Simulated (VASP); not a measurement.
# Zr7AsO16 (a cell with a defect) in VASP: electric field gradients with r2SCAN

Aim: the electric field gradients of Zr7AsO16 (a cell with a defect) with r2SCAN.

Program: VASP 6.6.1. These are calculated values, not measurements. Logs are shortened: lines on timing, memory, paths and dates and some standing lists are left out, and cuts for length are marked.

### Step 1. The cell of the first run

The cell holds a defect, 24 atoms: a = 7.170 Å, b = 7.170 Å, c = 7.170 Å, α = 60.00°, β = 60.00°, γ = 60.00°.

### Step 2. Electric field gradients, r2SCAN, collinear spin

The input, POSCAR:

```
Zr7AsO16
1.0
    0.0000000000      5.0700000000      5.0700000000
    5.0700000000      0.0000000000      5.0700000000
    5.0700000000      5.0700000000      0.0000000000
As Zr O
1 7 16
Direct
    0.0000000000      0.0000000000      0.0000000000
    0.0000000000      0.0000000000      0.5000000000
    0.0000000000      0.5000000000      0.0000000000
    0.0000000000      0.5000000000      0.5000000000
    0.5000000000      0.0000000000      0.0000000000
    0.5000000000      0.0000000000      0.5000000000
    0.5000000000      0.5000000000      0.0000000000
    0.5000000000      0.5000000000      0.5000000000
    0.1240437355      0.1240437355      0.1240437355
    0.1240437355      0.1240437355      0.6278687934
    0.1240437355      0.6278687934      0.1240437355
    0.1242312664      0.6252562445      0.6252562445
    0.6278687934      0.1240437355      0.1240437355
    0.6252562445      0.1242312664      0.6252562445
    0.6252562445      0.6252562445      0.1242312664
    0.6252562445      0.6252562445      0.6252562445
    0.3747437555      0.3747437555      0.3747437555
    0.3747437555      0.3747437555      0.8757687336
    0.3747437555      0.8757687336      0.3747437555
    0.3721312066      0.8759562645      0.8759562645
    0.8757687336      0.3747437555      0.3747437555
    0.8759562645      0.3721312066      0.8759562645
    0.8759562645      0.8759562645      0.3721312066
    0.8759562645      0.8759562645      0.8759562645
```

The input, INCAR.step1:

```
PREC     = Accurate       # precision mode
ENCUT    = 520            # plane-wave cutoff, eV
ISMEAR   = -1             # smearing method
SIGMA    = 0.01           # smearing width, eV
LREAL    = Auto         
LASPH    = T              # aspherical terms in the spheres
NELM     = 150            # most SCF steps
ISPIN    = 2              # spin polarisation
MAGMOM   = 1 0 0 0 0 0 0 0 0 0 0 0 0 0 0 0 0 0 0 0 0 0 0 0 # initial moments
LMAXMIX  = 4              # l up to which the mixer works
NBANDS   = 114            # bands
GGA      = PE             # functional
ALGO     = Normal         # electronic algorithm
EDIFF    = 1E-4           # SCF threshold, eV
LWAVE    = T              # write WAVECAR
LCHARG   = F              # write CHGCAR
```

The input, INCAR.step2:

```
PREC     = Accurate       # precision mode
ENCUT    = 520            # plane-wave cutoff, eV
EDIFF    = 1E-8           # SCF threshold, eV
ISMEAR   = -1             # smearing method
SIGMA    = 0.01           # smearing width, eV
LREAL    = Auto         
LASPH    = T              # aspherical terms in the spheres
NELM     = 150            # most SCF steps
ALGO     = Normal         # electronic algorithm
ISIF     = 2              # what is computed and relaxed
LWAVE    = F              # write WAVECAR
LCHARG   = F              # write CHGCAR
ISPIN    = 2              # spin polarisation
MAGMOM   = 1 0 0 0 0 0 0 0 0 0 0 0 0 0 0 0 0 0 0 0 0 0 0 0 # initial moments
LORBIT   = 11             # projections on sites
LMAXMIX  = 4              # l up to which the mixer works
METAGGA  = R2SCAN         # meta-GGA
LMIXTAU  = T            
LEFG     = T            
NBANDS   = 114            # bands
ISTART   = 1
```

The input, KPOINTS:

```
Automatic mesh
0
Gamma
  3 3 3
```

Potentials or basis: VASP PAW PBE potentials, release 64 (As, Zr_sv, O).

On the command line:

```bash
$ cat potpaw_PBE.64/As/POTCAR potpaw_PBE.64/Zr_sv/POTCAR potpaw_PBE.64/O/POTCAR > POTCAR
$ cp INCAR.step1 INCAR
$ mpirun -np 1 vasp_std > vasp.out
$ cp INCAR.step2 INCAR
$ mpirun -np 1 vasp_std > vasp.out
```

OUTCAR:

```text
PREC = Accurate
   ENCUT = 520
   EDIFF = 1E-8
   ISMEAR = -1
   LREAL = Auto
   LASPH = T
   NELM = 150
   ISIF = 2
   ISPIN = 2
   LORBIT = 11
   METAGGA = R2SCAN
   ISTART = 1

 ion  position               nearest neighbor table
   1  0.000  0.000  0.000-   9 2.18  24 2.18  11 2.18  13 2.18  20 2.18  22 2.18  23 2.18  10 2.18

   2  0.000  0.000  0.500-  12 2.19  14 2.19  19 2.19  21 2.19  10 2.20  23 2.20   9 2.20  24 2.20
                             4 3.59   6 3.59   3 3.59   5 3.59   3 3.59   4 3.59   8 3.59   5 3.59
   3  0.000  0.500  0.000-  12 2.19  15 2.19  18 2.19  21 2.19  11 2.20  22 2.20   9 2.20  24 2.20
                             4 3.59   7 3.59   2 3.59   4 3.59   8 3.59   2 3.59   5 3.59   5 3.59
   4  0.000  0.500  0.500-  12 2.19  21 2.19  17 2.19  16 2.19  10 2.20  11 2.20  22 2.20  23 2.20
                             8 3.59   2 3.59   3 3.59   3 3.59   7 3.59   2 3.59   6 3.59   6 3.59
   5  0.500  0.000  0.000-  14 2.19  15 2.19  18 2.19  19 2.19  13 2.20  20 2.20   9 2.20  24 2.20
                             6 3.59   7 3.59   2 3.59   6 3.59   8 3.59   3 3.59   7 3.59   8 3.59
   6  0.500  0.000  0.500-  14 2.19  19 2.19  17 2.19  16 2.19  10 2.20  13 2.20  20 2.20  23 2.20
                             8 3.59   2 3.59   5 3.59   5 3.59   7 3.59   4 3.59   7 3.59   8 3.59
   7  0.500  0.500  0.000-  15 2.19  18 2.19  17 2.19  16 2.19  11 2.20  13 2.20  20 2.20  22 2.20
                             8 3.59   3 3.59   5 3.59   4 3.59   6 3.59   8 3.59   5 3.59   6 3.59
   8  0.500  0.500  0.500-  16 2.20  17 2.20  15 2.20  12 2.20  14 2.20  18 2.20  19 2.20  21 2.20
                             7 3.59   4 3.59   6 3.59   3 3.59   5 3.59   7 3.59   2 3.59   5 3.59
   9  0.124  0.124  0.124-   1 2.18   2 2.20   3 2.20   5 2.20
  10  0.124  0.124  0.628-   1 2.18   2 2.20   4 2.20   6 2.20
  11  0.124  0.628  0.124-   1 2.18   3 2.20   4 2.20   7 2.20
  12  0.124  0.625  0.625-   4 2.19   3 2.19   2 2.19   8 2.20
  13  0.628  0.124  0.124-   1 2.18   5 2.20   6 2.20   7 2.20
  14  0.625  0.124  0.625-   6 2.19   5 2.19   2 2.19   8 2.20
[... 8 lines left out ...]
  23  0.876  0.876  0.372-   1 2.18   2 2.20   4 2.20   6 2.20
  24  0.876  0.876  0.876-   1 2.18   2 2.20   3 2.20   5 2.20

  LATTYP: Found a face centered cubic cell.
 ALAT       =    10.1400000000

  Lattice vectors:

 A1 = (   0.0000000000,   5.0700000000,   5.0700000000)
 A2 = (   5.0700000000,   0.0000000000,   5.0700000000)
 A3 = (   5.0700000000,   5.0700000000,   0.0000000000)

Analysis of symmetry for initial positions (statically):
=====================================================================
 Subroutine PRICEL returns:
 Original cell was already a primitive cell.

 Routine SETGRP: Setting up the symmetry group for a
 face centered cubic supercell.

 Subroutine GETGRP returns: Found 48 space group operations
 (whereof 48 operations were pure point group operations)
 out of a pool of 48 trial point group operations.

The static configuration has the point symmetry O_h .

Analysis of symmetry for dynamics (positions and initial velocities):
=====================================================================
 Subroutine PRICEL returns:
 Original cell was already a primitive cell.

 Routine SETGRP: Setting up the symmetry group for a
 face centered cubic supercell.

 Subroutine GETGRP returns: Found 48 space group operations
 (whereof 48 operations were pure point group operations)
 out of a pool of 48 trial point group operations.

The dynamic configuration has the point symmetry O_h .

Analysis of structural, dynamic, and magnetic symmetry:
=====================================================================
 Subroutine PRICEL returns:
 Original cell was already a primitive cell.

 Routine SETGRP: Setting up the symmetry group for a
 face centered cubic supercell.

 Subroutine GETGRP returns: Found 48 space group operations
 (whereof 48 operations were pure point group operations)
 out of a pool of 48 trial point group operations.

The overall configuration has the point symmetry O_h .

[... 165 lines left out ...]
  free energy    TOTEN  =      -348.37541068 eV

  energy without entropy =     -348.37395931  energy(sigma->0) =     -348.37468500

 E-fermi :   7.2300     XC(G=0): -12.5015

 val. band max:        7.2029376714   @ k =  -0.3333   0.3333   0.0000
 cond. band min:       7.4083017889   @ k =   0.3333   0.3333   0.0000
 fundamental gap:      0.2053641175
 Fermi energy:         7.2299828218

 spin component 1

 k-point     1 :       0.0000    0.0000    0.0000
  band No.  band energies     occupation
      1     -42.9897      1.00000
      2     -42.8110      1.00000
      3     -42.7788      1.00000
      4     -42.7788      1.00000
      5     -42.7788      1.00000
      6     -42.7616      1.00000
[... 417 lines left out ...]
    103      11.5251      0.00000
    104      11.5578      0.00000
 Fermi energy:         7.2299828218

 spin component 2

 k-point     1 :       0.0000    0.0000    0.0000
  band No.  band energies     occupation
      1     -42.9885      1.00000
      2     -42.8090      1.00000
      3     -42.7769      1.00000
      4     -42.7769      1.00000
      5     -42.7769      1.00000
      6     -42.7597      1.00000
[... 417 lines left out ...]
    103      11.5374      0.00000
    104      11.6000      0.00000
 [bands above 104 left out]

------------------------ aborting loop because EDIFF is reached ----------------------------------------

  FORCE on cell =-STRESS in cart. coord.  units (eV):
  Direction    XX          YY          ZZ          XY          YZ          ZX
  --------------------------------------------------------------------------------------
  -------------------------------------------------------------------------------------
  Total        2.1224894      2.1224894      2.1224894      0.0000000     -0.0000000      0.0000000
  in kB       13.0467468     13.0467468     13.0467468      0.0000000     -0.0000000      0.0000000
  external PRESSURE =      13.0467468 kB  Pullay stress =       0.0000000 kB

 VOLUME and BASIS-vectors are now :
 -----------------------------------------------------------------------------
  energy-cutoff  :      520.00
  volume of cell :      260.65
      direct lattice vectors                 reciprocal lattice vectors
     0.000000000  5.070000000  5.070000000    -0.098619329  0.098619329  0.098619329
     5.070000000  0.000000000  5.070000000     0.098619329 -0.098619329  0.098619329
     5.070000000  5.070000000  0.000000000     0.098619329  0.098619329 -0.098619329

 POSITION                                       TOTAL-FORCE (eV/Angst)
 -----------------------------------------------------------------------------------
      0.00000      0.00000      0.00000        -0.000000     -0.000000     -0.000000
      2.53500      2.53500      0.00000        -0.000000      0.000000     -0.000000
      2.53500      0.00000      2.53500         0.000000     -0.000000     -0.000000
      5.07000      2.53500      2.53500         0.000000     -0.000000      0.000000
      0.00000      2.53500      2.53500         0.000000      0.000000      0.000000
      2.53500      5.07000      2.53500         0.000000      0.000000      0.000000
[... 16 lines left out ...]
      6.32780      6.32780      8.88220        -0.082581     -0.082581      0.082581
      8.88220      8.88220      8.88220         0.082581      0.082581      0.082581
 -----------------------------------------------------------------------------------
    total drift:                                0.000000      0.000000      0.000000

  FREE ENERGIE OF THE ION-ELECTRON SYSTEM (eV)
  ---------------------------------------------------
  free  energy   TOTEN  =      -348.3754106805 eV

  energy  without entropy=     -348.3739593122  energy(sigma->0) =     -348.37468500

 Electric field gradients (V/A^2)
---------------------------------------------------------------------
 ion       V_xx      V_yy      V_zz      V_xy      V_xz      V_yz
---------------------------------------------------------------------
   1       0.000    -0.000    -0.000     0.000     0.000     0.000
   2      -4.145    -4.145     8.289    -8.005    -0.000    -0.000
   3      -4.145     8.289    -4.145    -0.000    -8.005    -0.000
   4       8.289    -4.145    -4.145    -0.000    -0.000     8.005
   5       8.289    -4.145    -4.145    -0.000    -0.000    -8.005
   6      -4.145     8.289    -4.145    -0.000     8.005    -0.000
[... 16 lines left out ...]
  23      -0.000    -0.000     0.000    26.426   -26.422   -26.422
  24      -0.000     0.000    -0.000    26.427    26.427    26.427
---------------------------------------------------------------------

 Electric field gradients after diagonalization (V/A^2)
 (convention: |V_zz| > |V_xx| > |V_yy|)
----------------------------------------------------------------------
 ion       V_xx      V_yy      V_zz     asymmetry (V_yy - V_xx)/ V_zz
----------------------------------------------------------------------
   1      -0.000    -0.000     0.000       0.000
   2       8.289     3.860   -12.150       0.365
   3       8.289     3.860   -12.150       0.365
   4       8.289     3.861   -12.150       0.365
   5       8.289     3.860   -12.150       0.365
   6       8.289     3.861   -12.150       0.365
[... 16 lines left out ...]
  23     -26.427   -26.420    52.847       0.000
  24     -26.427   -26.427    52.853       0.000
----------------------------------------------------------------------

           NMR quadrupolar parameters

 Cq : quadrupolar parameter    Cq=e*Q*V_zz/h
 eta: asymmetry parameters     (V_yy - V_xx)/ V_zz
 Q  : nuclear electric quadrupole moment in mb (millibarn)
----------------------------------------------------------------------
 ion       Cq(MHz)       eta       Q (mb)
----------------------------------------------------------------------
   1       0.000       0.000       1.000
   2      -0.029       0.365       1.000
   3      -0.029       0.365       1.000
   4      -0.029       0.365       1.000
   5      -0.029       0.365       1.000
   6      -0.029       0.365       1.000
[... 16 lines left out ...]
  23       0.128       0.000       1.000
  24       0.128       0.000       1.000
----------------------------------------------------------------------

 total charge

# of ion       s       p       d       tot
------------------------------------------
    1        1.313   0.862   0.150   2.326
    2        2.163   6.055   1.253   9.471
    3        2.163   6.055   1.253   9.471
    4        2.163   6.055   1.253   9.471
    5        2.163   6.055   1.253   9.471
    6        2.163   6.055   1.253   9.471
[... 16 lines left out ...]
   23        1.577   3.523   0.000   5.100
   24        1.577   3.523   0.000   5.100
--------------------------------------------------
tot         41.635 100.010   8.915 150.560

 magnetization (x)

# of ion       s       p       d       tot
------------------------------------------
    1        0.192   0.000  -0.003   0.189
    2       -0.000  -0.000   0.003   0.002
    3       -0.000  -0.000   0.003   0.002
    4       -0.000  -0.000   0.003   0.002
    5       -0.000  -0.000   0.003   0.002
    6       -0.000  -0.000   0.003   0.002
[... 16 lines left out ...]
   23        0.002   0.057   0.000   0.059
   24        0.002   0.057   0.000   0.059
--------------------------------------------------
tot          0.211   0.580   0.009   0.799
```

Run time: 19 min. Hardware: 1 thread of Intel Xeon 6975P-C (Granite Rapids), shared host; peak memory 0.66 GiB.

Results:

| Property | Result |
| --- | --- |
| Free energy | -348.3754 eV |
| Pressure | 1.3 GPa |
| Largest force | 0.143 eV/Å |
| Net moment | 0.93 μB per cell |
| Site moments | As +0.19; Zr +0.00; O +0.06, +0.02 (each value once) μB |
| Largest electric field gradient by atom | As -0.0; Zr -12.2, +0.0 (each value once); O +52.9, +52.8, +8.9 (each value once) V/Å² |
| Valence electrons inside the program's atomic spheres | As 2.33; Zr 9.47, 9.46 (each value once); O 5.10, 5.14 (each value once) |

Forces in eV/Å, atoms in the order of the input:
```
As   0.000  0.000  0.000
Zr   0.000  0.000  0.000
Zr   0.000  0.000  0.000
Zr   0.000  0.000  0.000
Zr   0.000  0.000  0.000
Zr   0.000  0.000  0.000
Zr   0.000  0.000  0.000
Zr   0.000  0.000  0.000
O   -0.083 -0.083 -0.083
O    0.083  0.083 -0.083
O    0.083 -0.083  0.083
O    0.024 -0.024 -0.024
O   -0.083  0.083  0.083
O   -0.024  0.024 -0.024
O   -0.024 -0.024  0.024
O    0.024  0.024  0.024
O   -0.024 -0.024 -0.024
O    0.024  0.024 -0.024
O    0.024 -0.024  0.024
O    0.083 -0.083 -0.083
O   -0.024  0.024  0.024
O   -0.083  0.083 -0.083
O   -0.083 -0.083  0.083
O    0.083  0.083  0.083
```

Levels at points of the mesh, in eV from the Fermi level:
Spin up:
```
           k point  band 90  band 91  band 92  band 93  band 94  band 95  band 96  band 97
(0.00, 0.00, 0.00)    -0.56    -0.56    -0.56    -0.39     3.43     3.43     3.76     3.76
```
Spin down:
```tsv
k point	band 89	band 90	band 91	band 92	band 93	band 94	band 95	band 96
(0.00, 0.00, 0.00)	-1.11	-0.52	-0.52	-0.33	-0.08	3.44	3.44	3.77
```

Electric field gradients, principal values (V/Å²):
| atom | least | middle | greatest (by size) |
| --- | --- | --- | --- |
| 1 As | 0.000 | 0.000 | 0.000 |
| 2 Zr | 3.860 | 8.289 | -12.150 |
| 3 Zr | 3.860 | 8.289 | -12.150 |
| 4 Zr | 3.861 | 8.289 | -12.150 |
| 5 Zr | 3.860 | 8.289 | -12.150 |
| 6 Zr | 3.861 | 8.289 | -12.150 |
| 7 Zr | 3.861 | 8.289 | -12.150 |
| 8 Zr | 0.000 | 0.000 | 0.000 |
| 9 O | -26.427 | -26.427 | 52.853 |
| 10 O | -26.420 | -26.427 | 52.847 |
| 11 O | -26.420 | -26.427 | 52.847 |
| 12 O | -4.463 | -4.470 | 8.933 |
| 13 O | -26.420 | -26.427 | 52.847 |
| 14 O | -4.463 | -4.470 | 8.933 |
| 15 O | -4.463 | -4.470 | 8.933 |
| 16 O | -4.470 | -4.470 | 8.940 |
| 17 O | -4.470 | -4.470 | 8.940 |
| 18 O | -4.463 | -4.470 | 8.933 |
| 19 O | -4.463 | -4.470 | 8.933 |
| 20 O | -26.420 | -26.427 | 52.847 |
| 21 O | -4.463 | -4.470 | 8.933 |
| 22 O | -26.420 | -26.427 | 52.847 |
| 23 O | -26.420 | -26.427 | 52.847 |
| 24 O | -26.427 | -26.427 | 52.853 |

Caveat: without QUAD_EFG the Cq values of the log hold for a quadrupole moment of 1 mb, not for the nuclei; the PAW data sets were made with another functional, which shifts forces and pressure a little.
